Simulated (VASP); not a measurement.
# BePd (Pm-3m) in VASP: further runs

Runs on BePd. Level: r2SCAN. Tasks: single point.

All numbers are computed with VASP 6.6.1; they aren't measurements. Logs are shortened: lines on timing, memory, paths and dates and some standing lists are left out, and cuts for length are marked.

## (1) The cell of the first run

Symmetry: Pm-3m, No. 221, cubic system. The conventional cell has a = 2.588 Å, b = 2.588 Å, c = 2.588 Å, α = 90.00°, β = 90.00°, γ = 90.00°. Within 3.0 Å of Be (site symmetry m-3m) lie 8 Pd at 2.24 Å and 6 Be at 2.59 Å. Pd (site symmetry m-3m) has 8 Be at 2.24 Å and 6 Pd at 2.59 Å within 3.0 Å.

## (2) Single point, r2SCAN (strain -0.080 along x and y, -0.080 along z)

File POSCAR:

```
BePd
1.0
    2.5879600000      0.0000000000      0.0000000000
    0.0000000000      2.5879600000      0.0000000000
    0.0000000000      0.0000000000      2.5879600000
Be Pd
1 1
Direct
    0.0000000000      0.0000000000      0.0000000000
    0.5000000000      0.5000000000      0.5000000000
```

File INCAR.step1:

```
PREC = Accurate ; ENCUT = 520
ISMEAR = 0 ; SIGMA = 0.15
LREAL = False ; LASPH = True
NELM = 60 ; NBANDS = 13
GGA = PE ; ALGO = Normal
EDIFF = 1E-4 ; LWAVE = True
LCHARG = False
```

File INCAR.step2:

```
PREC = Accurate ; ENCUT = 520
EDIFF = 1E-6 ; ISMEAR = 0
SIGMA = 0.15 ; LREAL = False
LASPH = True ; NELM = 60
ALGO = Normal ; ISIF = 2
LWAVE = False ; LCHARG = True
METAGGA = R2SCAN ; LMIXTAU = True
LELF = True ; LVHAR = True
NBANDS = 13 ; ISTART = 1
```

File KPOINTS:

```
Automatic mesh
0
Gamma
  16 16 16
```

Potentials or basis: VASP PAW PBE potentials, release 64 (Be, Pd).

Command:

```console
$ cat potpaw_PBE.64/Be/POTCAR potpaw_PBE.64/Pd/POTCAR > POTCAR
$ cp INCAR.step1 INCAR
$ mpirun -np 1 vasp_std > vasp.out
$ cp INCAR.step2 INCAR
$ mpirun -np 1 vasp_std > vasp.out
```

OUTCAR:

```text
PREC = Accurate
   ENCUT = 520
   EDIFF = 1E-6
   ISMEAR = 0
   LREAL = False
   LASPH = True
   NELM = 60
   ISIF = 2
   METAGGA = R2SCAN
   ISTART = 1

 ion  position               nearest neighbor table
   1  0.000  0.000  0.000-   2 2.24   2 2.24   2 2.24   2 2.24   2 2.24   2 2.24   2 2.24   2 2.24

   2  0.500  0.500  0.500-   1 2.24   1 2.24   1 2.24   1 2.24   1 2.24   1 2.24   1 2.24   1 2.24

  LATTYP: Found a simple cubic cell.
 ALAT       =     2.5879600000

  Lattice vectors:

 A1 = (   2.5879600000,   0.0000000000,   0.0000000000)
 A2 = (   0.0000000000,   2.5879600000,   0.0000000000)
 A3 = (   0.0000000000,   0.0000000000,   2.5879600000)

Analysis of symmetry for initial positions (statically):
=====================================================================
 Subroutine PRICEL returns:
 Original cell was already a primitive cell.

 Routine SETGRP: Setting up the symmetry group for a
 simple cubic supercell.

 Subroutine GETGRP returns: Found 48 space group operations
 (whereof 48 operations were pure point group operations)
 out of a pool of 48 trial point group operations.

The static configuration has the point symmetry O_h .

Analysis of symmetry for dynamics (positions and initial velocities):
=====================================================================
 Subroutine PRICEL returns:
 Original cell was already a primitive cell.

 Routine SETGRP: Setting up the symmetry group for a
 simple cubic supercell.

 Subroutine GETGRP returns: Found 48 space group operations
 (whereof 48 operations were pure point group operations)
 out of a pool of 48 trial point group operations.

The dynamic configuration has the point symmetry O_h .

 Subroutine INISYM returns: Found 48 space group operations
 (whereof 48 operations are pure point group operations),
 and found     1 'primitive' translations

----------------------------------------------------------------------------------------

                                     Primitive cell

  volume of cell :      17.3330

  direct lattice vectors                    reciprocal lattice vectors
     2.587960000  0.000000000  0.000000000     0.386404736  0.000000000  0.000000000
     0.000000000  2.587960000  0.000000000     0.000000000  0.386404736  0.000000000
     0.000000000  0.000000000  2.587960000     0.000000000  0.000000000  0.386404736

  length of vectors
     2.587960000  2.587960000  2.587960000     0.386404736  0.386404736  0.386404736

  position of ions in fractional coordinates (direct lattice)
     0.000000000  0.000000000  0.000000000
     0.500000000  0.500000000  0.500000000

  ion indices of the primitive-cell ions
   primitive index   ion index
                 1           1
                 2           2

----------------------------------------------------------------------------------------

 KPOINTS: Automatic mesh

Automatic generation of k-mesh.
 Grid dimensions read from file:
 generate k-points for:   16   16   16

 Generating k-lattice:

  Cartesian coordinates                     Fractional coordinates (reciprocal lattice)
     0.024150296  0.000000000  0.000000000     0.062500000  0.000000000  0.000000000
     0.000000000  0.024150296  0.000000000     0.000000000  0.062500000  0.000000000
     0.000000000  0.000000000  0.024150296     0.000000000  0.000000000  0.062500000

  Length of vectors
     0.024150296  0.024150296  0.024150296

  Shift w.r.t. Gamma in fractional coordinates (k-lattice)
     0.000000000  0.000000000  0.000000000

 Subroutine IBZKPT returns following result:
 ===========================================

 Found    165 irreducible k-points:

 Following reciprocal coordinates:
            Coordinates               Weight
  0.000000  0.000000  0.000000      1.000000
  0.062500  0.000000  0.000000      6.000000
  0.125000  0.000000  0.000000      6.000000
  0.187500  0.000000  0.000000      6.000000
  0.250000  0.000000  0.000000      6.000000
  0.312500  0.000000  0.000000      6.000000
[... 16 lines left out ...]
  0.437500  0.125000  0.000000     24.000000
  0.500000  0.125000  0.000000     12.000000
 [... further k-points ...]
   k-points           NKPTS =    165   k-points in BZ     NKDIM =    165   number of bands    NBANDS=     13
   number of dos      NEDOS =    301   number of ions     NIONS =      2
   total plane-waves  NPLWV =   8000
   dimension x,y,z NGX =    20 NGY =   20 NGZ =   20
   dimension x,y,z NGXF=    40 NGYF=   40 NGZF=   40
   ions per type =               1   1
   NGX,Y,Z   is equivalent  to a cutoff of  12.85, 12.85, 12.85 a.u.
   NGXF,Y,Z  is equivalent  to a cutoff of  25.70, 25.70, 25.70 a.u.
 SYSTEM =  unknown system
   PREC   = accura    normal or accurate (medium, high low for compatibility)
   ISTART =      1    job   : 0-new  1-cont  2-samecut
   ICHARG =      0    charge: 1-file 2-atom 10-const
   ISPIN  =      1    spin polarized calculation?
   LNONCOLLINEAR =      F non collinear calculations
   LSORBIT =      F    spin-orbit coupling
   LASPH  =      T    aspherical Exc in radial PAW
   ENCUT  =  520.0 eV  38.22 Ry    6.18 a.u.   4.81  4.81  4.81*2*pi/ulx,y,z
   NELM   =     60;   NELMIN=  2; NELMDL=  0     # of ELM steps
   EDIFF  = 0.1E-05   stopping-criterion for ELM
   LREAL  =      F    real-space projection
   EDIFFG = 0.1E-04   stopping-criterion for IOM
   NSW    =      0    number of steps for IOM
   IBRION =     -1    ionic relax: 0-MD 1-quasi-New 2-CG
   NFREE  =      0    steps in history (QN), initial steepest desc. (CG)
   ISIF   =      2    stress and relaxation
   ISYM   =      2    0-nonsym 1-usesym 2-fastsym
   POTIM  = 0.5000    time-step for ionic-motion
   TEBEG  =    0.0;   TEEND  =   0.0 temperature during run
   PSTRESS=    0.0 pullay stress
   NELECT =      12.0000    total number of electrons
   NUPDOWN=      -1.0000    fix difference up-down
   EMIN   =  10.00;   EMAX   =-10.00  energy-range for DOS
   EFERMI =   0.00;   METHOD = LEGACY
   ISMEAR =     0;   SIGMA  =   0.15  broadening in eV -4-tet -1-fermi 0-gaus
   EFERMI_NEDOS =   21; number of points for ismear=-14 and -15
   IALGO  =     38    algorithm
   IMIX   =      4    mixing-type and parameters
     AMIX     =   0.40;   BMIX     =  1.00
     AMIX_MAG =   1.60;   BMIX_MAG =  1.00
  volume/ion in A,a.u.               =       8.67        58.48
  Fermi-wavevector in a.u.,A,eV,Ry     =   1.448253  2.736801 28.537349  2.097436
  Thomas-Fermi vector in A             =   2.566115
   LORBIT       =      0    0 simple, 1 ext, 2 COOP (PROOUT), +10 PAW based schemes
   METAGGA = R2SCAN    functional components
   LHFCALC =     F    Hartree Fock is set to
   AEXX    =    0.0000 exact exchange contribution
   IVDW    =     0    specifies the selected vdW correction
   LEPSILON=     F    determine dielectric tensor
   LRPA    =     F    only Hartree local field effects (RPA)
 non-spin polarized calculation
 Gauss-broadening in eV      SIGMA  =   0.15
  energy-cutoff  :      520.00
  volume of cell :       17.33
 maximum number of plane-waves:       480
 NGX is ok and might be reduce to    20
   NGX =  9   NGY =  9   NGZ =  9

 number of electron      12.0000005 magnetization

 Free energy of the ion-electron system (eV)
  ---------------------------------------------------
  ext. energy  EPLUGINS =         0.00000000
  ---------------------------------------------------
  free energy    TOTEN  =       -27.42793934 eV

  energy without entropy =      -27.42291944  energy(sigma->0) =      -27.42542939

 E-fermi :  14.2255     XC(G=0): -14.9965

 val. band max:       14.1894239926   @ k =   0.5000   0.4375   0.1875
 cond. band min:      14.2572277205   @ k =   0.5000   0.1875   0.0000
 fundamental gap:      0.0678037279
 Fermi energy:        14.2254718571

 k-point     1 :       0.0000    0.0000    0.0000
  band No.  band energies     occupation
      1       1.6967      2.00000
      2       5.9895      2.00000
      3       5.9895      2.00000
      4      11.0044      2.00000
      5      11.0044      2.00000
      6      11.0044      2.00000
      7      20.2464      0.00000
      8      20.2464      0.00000
      9      20.2464      0.00000
     10      30.9003      0.00000
     11      30.9003      0.00000
     12      33.6375      0.00000
     13      37.4625      0.00000

 k-point     2 :       0.0625    0.0000    0.0000
  band No.  band energies     occupation
      1       1.7926      2.00000
      2       6.0162      2.00000
      3       6.0535      2.00000
      4      10.8805      2.00000
      5      10.8805      2.00000
      6      11.0130      2.00000
      7      19.9169      0.00000
      8      20.4536      0.00000
      9      20.4536      0.00000
     10      30.6251      0.00000
     11      31.2613      0.00000
     12      33.6400      0.00000
     13      37.4517      0.00000

 k-point     3 :       0.1250    0.0000    0.0000
  band No.  band energies     occupation
      1       2.0688      2.00000
      2       6.0930      2.00000
      3       6.2419      2.00000
      4      10.5497      2.00000
      5      10.5497      2.00000
      6      11.0375      2.00000
      7      19.0753      0.00000
      8      21.0351      0.00000
      9      21.0351      0.00000
     10      29.9061      0.00000
     11      32.1100      0.00000
     12      33.6593      0.00000
     13      37.4854      0.00000
[... 305 lines left out ...]
 k-point    23 :       0.4375    0.1250    0.0000
  band No.  band energies     occupation
      1       4.8025      2.00000
      2       6.8850      2.00000
      3       7.0965      2.00000
      4       8.7711      2.00000
      5       9.5073      2.00000
      6      10.9131      2.00000
      7      14.5759      0.00095
      8      24.1534      0.00000
      9      26.2632      0.00000
     10      28.0532      0.00000
     11      29.9717      0.00000
     12      32.8486      0.00000
     13      33.6132      0.00000

 k-point    24 :       0.5000    0.1250    0.0000
  band No.  band energies     occupation
      1       4.9512      2.00000
      2       6.8814      2.00000
      3       7.0434      2.00000
      4       8.7019      2.00000
      5       9.6481      2.00000
      6      10.9255      2.00000
      7      14.3441      0.26350
      8      24.3377      0.00000
      9      26.6030      0.00000
     10      28.5638      0.00000
     11      29.0736      0.00000
     12      32.4118      0.00000
     13      33.4743      0.00000

 [... further k-points ...]

------------------------ aborting loop because EDIFF is reached ----------------------------------------

  FORCE on cell =-STRESS in cart. coord.  units (eV):
  Direction    XX          YY          ZZ          XY          YZ          ZX
  --------------------------------------------------------------------------------------
  -------------------------------------------------------------------------------------
  Total        9.1000513      9.1000513      9.1000513      0.0000000      0.0000000     -0.0000000
  in kB      841.1660704    841.1660704    841.1660704      0.0000000      0.0000000     -0.0000000
  external PRESSURE =     841.1660704 kB  Pullay stress =       0.0000000 kB

 VOLUME and BASIS-vectors are now :
 -----------------------------------------------------------------------------
  energy-cutoff  :      520.00
  volume of cell :       17.33
      direct lattice vectors                 reciprocal lattice vectors
     2.587960000  0.000000000  0.000000000     0.386404736  0.000000000  0.000000000
     0.000000000  2.587960000  0.000000000     0.000000000  0.386404736  0.000000000
     0.000000000  0.000000000  2.587960000     0.000000000  0.000000000  0.386404736

 POSITION                                       TOTAL-FORCE (eV/Angst)
 -----------------------------------------------------------------------------------
      0.00000      0.00000      0.00000         0.000000      0.000000      0.000000
      1.29398      1.29398      1.29398         0.000000      0.000000      0.000000
 -----------------------------------------------------------------------------------
    total drift:                               -0.000000      0.000000     -0.000000

  FREE ENERGIE OF THE ION-ELECTRON SYSTEM (eV)
  ---------------------------------------------------
  free  energy   TOTEN  =       -27.4279393432 eV

  energy  without entropy=      -27.4229194446  energy(sigma->0) =      -27.42542939
```

It took 65 s on 1 thread of Intel Xeon Platinum 8488C (Sapphire Rapids), shared host; peak memory 0.16 GiB.

Results:

```
Free energy            : -27.4279 eV
Pressure               : 84.1 GPa
Band gap on the k mesh : zero (bands 6 and 7 overlap by 7.58 eV)
```

Caveat: the cell differs from its parent crystal (strain -0.080 along x and y, -0.080 along z); the cell stands under pressure; the PAW data sets were made with another functional, which shifts forces and pressure a little.

## (3) Single point, r2SCAN (strain -0.040 along x and y, -0.040 along z)

File POSCAR:

```
BePd
1.0
    2.7004800000      0.0000000000      0.0000000000
    0.0000000000      2.7004800000      0.0000000000
    0.0000000000      0.0000000000      2.7004800000
Be Pd
1 1
Direct
    0.0000000000      0.0000000000      0.0000000000
    0.5000000000      0.5000000000      0.5000000000
```

File INCAR.step1:

```
PREC = Accurate
ENCUT = 520
ISMEAR = 0
SIGMA = 0.15
LREAL = F
LASPH = T
NELM = 100
NBANDS = 13
GGA = PE
ALGO = Normal
EDIFF = 1E-4
LWAVE = T
LCHARG = F
```

File INCAR.step2:

```
PREC = Accurate
ENCUT = 520
EDIFF = 1E-7
ISMEAR = 0
SIGMA = 0.15
LREAL = F
LASPH = T
NELM = 100
ALGO = Normal
ISIF = 2
LWAVE = F
LCHARG = T
METAGGA = R2SCAN
LMIXTAU = T
LELF = T
LVHAR = T
NBANDS = 13
ISTART = 1
```

File KPOINTS:

```
regular mesh
0
Gamma
  16 16 16
```

Potentials or basis: VASP PAW PBE potentials, release 64 (Be, Pd).

Command:

```console
$ cat potpaw_PBE.64/Be/POTCAR potpaw_PBE.64/Pd/POTCAR > POTCAR
$ cp INCAR.step1 INCAR
$ mpirun -np 1 vasp_std > vasp.out
$ cp INCAR.step2 INCAR
$ mpirun -np 1 vasp_std > vasp.out
```

It took 70 s on 1 thread of Intel Xeon Platinum 8488C (Sapphire Rapids), shared host; peak memory 0.17 GiB.

Results (log left out):

| Property | Result |
| --- | --- |
| Free energy | -28.2373 eV |
| Pressure | 31.1 GPa |
| Band gap on the k mesh | zero (bands 6 and 7 overlap by 7.08 eV) |

Levels at points of the mesh, in eV from the Fermi level:
| k point | band 2 | band 3 | band 4 | band 5 | band 6 | band 7 | band 8 | band 9 | band 10 | band 11 |
| --- | --- | --- | --- | --- | --- | --- | --- | --- | --- | --- |
| (0.00, 0.00, 0.00) | -6.92 | -6.92 | -2.82 | -2.82 | -2.82 | 5.99 | 5.99 | 5.99 | 15.68 | 15.68 |
| (0.50, 0.00, 0.00) | -6.29 | -5.57 | -4.78 | -4.78 | -2.64 | 0.06 | 11.80 | 11.90 | 11.90 | 16.31 |
| (0.50, 0.50, 0.00) | -5.95 | -4.12 | -4.12 | -2.48 | -2.48 | -1.49 | 6.62 | 7.30 | 9.95 | 17.57 |
| (0.50, 0.50, 0.50) | -7.94 | -7.94 | -1.39 | -1.39 | 5.59 | 6.22 | 6.22 | 6.22 | 7.77 | 7.77 |

Caveat: the cell differs from its parent crystal (strain -0.040 along x and y, -0.040 along z); the cell stands under pressure; the PAW data sets were made with another functional, which shifts forces and pressure a little.

## (4) Single point, r2SCAN (strain +0.040 along x and y, +0.040 along z)

File POSCAR:

```
BePd
1.0
    2.9255200000      0.0000000000      0.0000000000
    0.0000000000      2.9255200000      0.0000000000
    0.0000000000      0.0000000000      2.9255200000
Be Pd
1 1
Direct
    0.0000000000      0.0000000000      0.0000000000
    0.5000000000      0.5000000000      0.5000000000
```

File INCAR.step1:

```
PREC     = Accurate       # precision mode
ENCUT    = 520            # plane-wave cutoff, eV
ISMEAR   = 0              # smearing method
SIGMA    = 0.15           # smearing width, eV
LREAL    = F              # projectors in reciprocal space
LASPH    = T              # aspherical terms in the spheres
NELM     = 60             # most SCF steps
NBANDS   = 13             # bands
GGA      = PE             # functional
ALGO     = Normal         # electronic algorithm
EDIFF    = 1E-4           # SCF threshold, eV
LWAVE    = T              # write WAVECAR
LCHARG   = F              # write CHGCAR
```

File INCAR.step2:

```
PREC     = Accurate       # precision mode
ENCUT    = 520            # plane-wave cutoff, eV
EDIFF    = 1E-7           # SCF threshold, eV
ISMEAR   = 0              # smearing method
SIGMA    = 0.15           # smearing width, eV
LREAL    = F              # projectors in reciprocal space
LASPH    = T              # aspherical terms in the spheres
NELM     = 60             # most SCF steps
ALGO     = Normal         # electronic algorithm
ISIF     = 2              # what is computed and relaxed
LWAVE    = F              # write WAVECAR
LCHARG   = F              # write CHGCAR
METAGGA  = R2SCAN         # meta-GGA
LMIXTAU  = T            
NBANDS   = 13             # bands
ISTART   = 1
```

KPOINTS is that of step 3.

Command:

```console
$ cat potpaw_PBE.64/Be/POTCAR potpaw_PBE.64/Pd/POTCAR > POTCAR
$ cp INCAR.step1 INCAR
$ mpirun -np 1 vasp_std > vasp.out
$ cp INCAR.step2 INCAR
$ mpirun -np 1 vasp_std > vasp.out
```

Wall time 74 s (1 thread of Intel Xeon Platinum 8488C (Sapphire Rapids), shared host); peak memory 0.19 GiB.

It converged, with:

```yaml
Free_energy: -28.3067 eV
Pressure: -16.6 GPa
Band_gap_on_the_k_mesh: zero (bands 6 and 7 overlap by 5.97 eV)
```

Levels at points of the mesh, in eV from the Fermi level:
```tsv
k point	band 4	band 5	band 6	band 7	band 8	band 9
(0.00, 0.00, 0.00)	-2.21	-2.21	-2.21	5.70	5.70	5.70
(0.50, 0.00, 0.00)	-3.52	-3.52	-2.08	-0.09	10.28	10.28
(0.50, 0.50, 0.00)	-3.07	-1.53	-1.53	-1.28	5.11	5.42
(0.50, 0.50, 0.50)	-1.22	-1.22	4.63	5.67	5.67	5.67
```

Caveat: the cell differs from its parent crystal (strain +0.040 along x and y, +0.040 along z); the cell stands under tension; the PAW data sets were made with another functional, which shifts forces and pressure a little.

## (5) Summary

| cell | gap on the mesh (eV) | pressure (GPa) |
| --- | --- | --- |
| a = 2.588 Å, 2 atoms | none | 84.1 |
| a = 2.700 Å, 2 atoms | none | 31.1 |
| a = 2.926 Å, 2 atoms | none | -16.6 |

Alike in all rows: task single point; level r2SCAN; potentials or basis VASP PAW PBE potentials, release 64 (Be, Pd); no spin polarisation; k mesh 16 × 16 × 16; cutoff (eV) 520; smearing gaussian 0.15 eV.

Caveats: the PAW data sets were made with another functional, which shifts forces and pressure a little; the cell stands under pressure (at least some runs); the cell stands under tension (at least some runs).

Total energies depend on the potentials used, so only differences within one code and one set of settings carry meaning.

The gap in the log of VASP goes by the Fermi energy; the results here count the filled bands.